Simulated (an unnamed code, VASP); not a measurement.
# EuS in two plane-wave programs

One calculation is typed for both programs; each brings its own data sets. How far apart do they land? The cell is taken from a series of runs on this material, whose earlier steps may have relaxed, scaled, displaced or heated it; both programs get it as it stands.

Program: the unnamed code. Level of theory: plane waves, with VASP 6.6.1 beside it; PBEsol. Results are calculated unless marked as measured.

### Step 1. Starting point

It takes space group Fm-3m (No. 225, cubic). Conventional cell: a = 5.957 Å, b = 5.957 Å, c = 5.957 Å, α = 90.00°, β = 90.00°, γ = 90.00°. Eu has 6 S at 2.98 Å nearest. Nearest to S lie 6 Eu at 2.98 Å. Farther neighbours and most contacts between anions are not listed.

Coordinates:

```
Eu S
1.0
     0.00000    2.97850    2.97850
     2.97850    0.00000    2.97850
     2.97850    2.97850    0.00000
Eu S
1 1
Direct
  0.00000 0.00000 0.00000
  0.50000 0.50000 0.50000
```

### Step 2. VASP: single point, PBEsol

A single point takes one fixed geometry, so differences don't come from the geometry; what else differs is listed under the comparison.

Lines of VASP's logs that name or quote its potential files are left out.

Contents of INCAR:

```
SYSTEM = EuS
PREC = Accurate
ENCUT = 520
EDIFF = 1E-6
ISMEAR = 0
SIGMA = 0.02
LREAL = .FALSE.
LASPH = .TRUE.
NELM = 150
ALGO = Normal
ISIF = 2
LWAVE = .FALSE.
LCHARG = .FALSE.
ISPIN = 2
MAGMOM = 7 0
LORBIT = 11
LMAXMIX = 6
GGA = PS
NBANDS = 22
```

Contents of POSCAR:

```
EuS
1.0
    0.0000000000      2.9785000000      2.9785000000
    2.9785000000      0.0000000000      2.9785000000
    2.9785000000      2.9785000000      0.0000000000
Eu S
1 1
Direct
    0.0000000000      0.0000000000      0.0000000000
    0.5000000000      0.5000000000      0.5000000000
```

Contents of KPOINTS:

```
Automatic mesh
0
G
  7 7 7
  0 0 0
```

The projector-augmented-wave data sets are Eu and S (PBE family, release 64).

Launch:

```console
mpirun -np 1 vasp_std > vasp.out
```

Numbers of over 12 decimals in the logs are rounded to 6 here.

What it wrote:

```text
[banner, memory and clock lines left out]
POSCAR found type information on POSCAR EuS
 POSCAR found :  2 types and       2 ions
|                                                                             |
|                                                                             |
|     You enforced a specific xc type in the INCAR file but a different       |
|     [... a line on the potential file left out ...]
|     I HOPE YOU KNOW WHAT YOU ARE DOING!                                     |
|                                                                             |

 LDA part: xc-table for (Slater+PW92), standard interpolation
 POSCAR, INCAR and KPOINTS ok, starting setup
 FFT: planning ... GRIDC
 FFT: planning ... GRID_SOFT
 FFT: planning ... GRID
 WAVECAR not read
 entering main loop
N       E                     dE             d eps       ncg     rms          rms(c)
DAV:   1     0.141458389119E+03    0.14146E+03   -0.87482E+03  2508   0.439E+03
DAV:   2     0.492828578745E+01   -0.13653E+03   -0.12083E+03  2484   0.370E+02
DAV:   3    -0.158533155363E+02   -0.20782E+02   -0.20423E+02  2540   0.107E+02
DAV:   4    -0.180849359536E+02   -0.22316E+01   -0.22140E+01  3412   0.241E+01
DAV:   5    -0.181903832884E+02   -0.10545E+00   -0.10534E+00  2870   0.683E+00    0.307E+01
DAV:   6    -0.212359508819E+02   -0.30456E+01   -0.24585E+00  2320   0.212E+01    0.183E+01
DAV:   7    -0.206111603958E+02    0.62479E+00   -0.33553E+00  2634   0.298E+01    0.109E+01
DAV:   8    -0.205249196566E+02    0.86241E-01   -0.25818E+00  2230   0.242E+01    0.882E+00
DAV:   9    -0.204795654031E+02    0.45354E-01   -0.22450E-01  2982   0.732E+00    0.314E+00
DAV:  10    -0.204708445399E+02    0.87209E-02   -0.63723E-02  2678   0.384E+00    0.238E+00
DAV:  11    -0.204714421850E+02   -0.59765E-03   -0.42517E-03  2956   0.544E-01    0.199E+00
DAV:  12    -0.204705047219E+02    0.93746E-03   -0.77911E-03  2812   0.135E+00    0.618E-01
DAV:  13    -0.204706057951E+02   -0.10107E-03   -0.38596E-04  3220   0.209E-01    0.311E-01
DAV:  14    -0.204705778796E+02    0.27916E-04   -0.15792E-04  3010   0.171E-01    0.157E-01
DAV:  15    -0.204705833549E+02   -0.54753E-05   -0.14464E-05  3032   0.371E-02    0.683E-02
DAV:  16    -0.204705855613E+02   -0.22064E-05   -0.62095E-06  2744   0.319E-02    0.694E-02
DAV:  17    -0.204705832903E+02    0.22710E-05   -0.58103E-06  2176   0.343E-02    0.179E-02
DAV:  18    -0.204705832939E+02   -0.36716E-08   -0.88019E-07  1402   0.131E-02
   1 F= -.20470583E+02 E0= -.20470426E+02  d E =-.315054E-03  mag=     6.9649
```

From OUTCAR (step 2):

```text
 ion  position               nearest neighbor table
   1  0.000  0.000  0.000-   2 2.98   2 2.98   2 2.98   2 2.98   2 2.98   2 2.98
   2  0.500  0.500  0.500-   1 2.98   1 2.98   1 2.98   1 2.98   1 2.98   1 2.98

The overall configuration has the point symmetry O_h .

----------------------------------------------------------------------------------------

  volume of cell :      52.8473

  direct lattice vectors                    reciprocal lattice vectors
     0.000000000  2.978500000  2.978500000    -0.167869733  0.167869733  0.167869733
     2.978500000  0.000000000  2.978500000     0.167869733 -0.167869733  0.167869733
     2.978500000  2.978500000  0.000000000     0.167869733  0.167869733 -0.167869733

 Following reciprocal coordinates:
            Coordinates               Weight
  0.000000  0.000000  0.000000      1.000000
  0.142857  0.000000  0.000000      8.000000
  0.285714  0.000000  0.000000      8.000000
  0.428571  0.000000  0.000000      8.000000
  0.142857  0.142857  0.000000      6.000000
  0.285714  0.142857  0.000000     24.000000
  0.428571  0.142857  0.000000     24.000000
 -0.428571  0.142857  0.000000     24.000000
 -0.285714  0.142857  0.000000     24.000000
 -0.142857  0.142857  0.000000     12.000000
  0.285714  0.285714  0.000000      6.000000
  0.428571  0.285714  0.000000     24.000000
 -0.428571  0.285714  0.000000     24.000000
 -0.285714  0.285714  0.000000     12.000000
  0.428571  0.428571  0.000000      6.000000
 -0.428571  0.428571  0.000000     12.000000
  0.428571  0.285714  0.142857     24.000000
[...]
5      -8.7520      1.00000
      6      -0.0584      1.00000
      7       0.8682      1.00000
      8       1.0447      1.00000
      9       4.6313      0.00000
     10       7.7246      0.00000
     11       8.0212      0.00000
     12       8.3045      0.00000
     13       8.3388      0.00000
     14       8.5391      0.00000
     15       8.5560      0.00000
     16       8.6833      0.00000
     17       8.7400      0.00000
     18       8.8686      0.00000
     19       9.3946      0.00000
     20       9.5588      0.00000
     21      10.6530      0.00000
     22      11.6976      0.00000

 k-point    13 :      -0.4286    0.2857    0.0000
  band No.  band energies     occupation
      1     -34.2783      1.00000
      2     -14.1466      1.00000
      3     -13.9878      1.00000
      4     -13.8808      1.00000
      5      -8.6192      1.00000
      6      -0.1092      1.00000
      7       0.5062      1.00000
      8       0.7179      1.00000
      9       5.5768      0.00000
     10       7.6712      0.00000
     11       8.1683      0.00000
     12       8.2826      0.00000
     13       8.4250      0.00000
     14       8.5600      0.00000
     15       8.5773      0.00000
     16       8.6931      0.00000
     17       8.9654      0.00000
     18       9.3472      0.00000
     19       9.4951      0.00000
     20       9.9409      0.00000
     21       9.9883      0.00000
     22      12.1108      0.00000

 k-point    14 :      -0.2857    0.2857    0.0000
  band No.  band energies     occupation
      1     -34.2802      1.00000
      2     -14.1627      1.00000
      3     -13.9818      1.00000
      4     -13.8484      1.00000
      5      -8.5267      1.00000
      6      -0.4514      1.00000
      7       0.5121      1.00000
      8       0.6751      1.00000
      9       6.8661      0.00000
     10       6.9653      0.00000
     11       7.6605      0.00000
     12       7.8938      0.00000
     13       8.4653      0.00000
     14       8.5716      0.00000
     15       8.5810      0.00000
     16       8.6728      0.00000
     17       8.8573      0.00000
     18       8.9046      0.00000
     19       8.9403      0.00000
     20      10.6602      0.00000
     21      11.5648      0.00000
     22      12.3935      0.00000

 k-point    15 :       0.4286    0.4286    0.0000
  band No.  band energies     occupation
      1     -34.2780      1.00000
      2     -14.1160      1.00000
      3     -13.9217      1.00000
      4     -13.9217      1.00000
      5      -8.9004      1.00000
      6       0.2684      1.00000
      7       1.2090      1.00000
      8       1.2090      1.00000
      9       3.9752      1.00000
     10       7.7537      0.00000
     11       7.9453      0.00000
     12       8.4363      0.00000
     13       8.4363      0.00000
     14       8.4459      0.00000
     15       8.4728      0.00000
     16       8.5707      0.00000
     17       8.7243      0.00000
     18       8.7243      0.00000
     19       9.8582      0.00000
     20       9.9505      0.00000
     21       9.9505      0.00000
     22      11.8454      0.00000

------------------------ aborting loop because EDIFF is reached ----------------------------------------

  FORCE on cell =-STRESS in cart. coord.  units (eV):
  Direction    XX          YY          ZZ          XY          YZ          ZX
  --------------------------------------------------------------------------------------
  augment    10.53500    10.53500    10.53500    -0.00000    -0.00000    -0.00000
  -------------------------------------------------------------------------------------
  Total       -1.9227777     -1.9227777     -1.9227777      0.0000000      0.0000000     -0.0000000
  in kB      -58.2930587    -58.2930587    -58.2930587      0.0000000      0.0000000     -0.0000000
  external PRESSURE =     -58.2930587 kB  Pullay stress =       0.0000000 kB

 VOLUME and BASIS-vectors are now :
 -----------------------------------------------------------------------------
  energy-cutoff  :      520.00
  volume of cell :       52.85
      direct lattice vectors                 reciprocal lattice vectors
     0.000000000  2.978500000  2.978500000    -0.167869733  0.167869733  0.167869733
     2.978500000  0.000000000  2.978500000     0.167869733 -0.167869733  0.167869733
     2.978500000  2.978500000  0.000000000     0.167869733  0.167869733 -0.167869733

 POSITION                                       TOTAL-FORCE (eV/Angst)
 -----------------------------------------------------------------------------------
      0.00000      0.00000      0.00000        -0.000000     -0.000000      0.000000
      2.97850      2.97850      2.97850         0.000000      0.000000     -0.000000
 -----------------------------------------------------------------------------------
    total drift:                                0.000000     -0.000000     -0.000000

  FREE ENERGIE OF THE ION-ELECTRON SYSTEM (eV)
  ---------------------------------------------------
  free  energy   TOTEN  =       -20.4705832939 eV

  energy  without entropy=      -20.4702682396  energy(sigma->0) =      -20.47042577

 total charge
# of ion       s       p       d       f       tot
--------------------------------------------------
    1        2.023   5.724   0.313   6.640  14.700
    2        1.311   2.400   0.000   0.000   3.711
--------------------------------------------------
tot          3.334   8.124   0.313   6.640  18.411

 magnetization (x)
# of ion       s       p       d       f       tot
--------------------------------------------------
    1       -0.012  -0.101   0.091   6.609   6.587
    2       -0.007  -0.067   0.000   0.000  -0.074
--------------------------------------------------
tot         -0.019  -0.168   0.091   6.609   6.513

[... 5 further parts left out ...]
```

Without U or exact exchange, f electrons of an open shell come out too delocalised.

(Continued in part 2 of 2.)

[Lines on the potential files, build, host, timing and source positions are cut from VASP's logs without a mark.]

[Logs are printed without paths, hosts, clocks, repeated set-up lines and the standing remarks that a program may print on its own settings, such as how far it seeks lower states.]

[Hosts, paths, dates, database ids (printed as entryN), source tags and the programs' standing remarks are cut or masked in the printed files.]

[VASP runs that did not converge can be left out without a line of their own.]
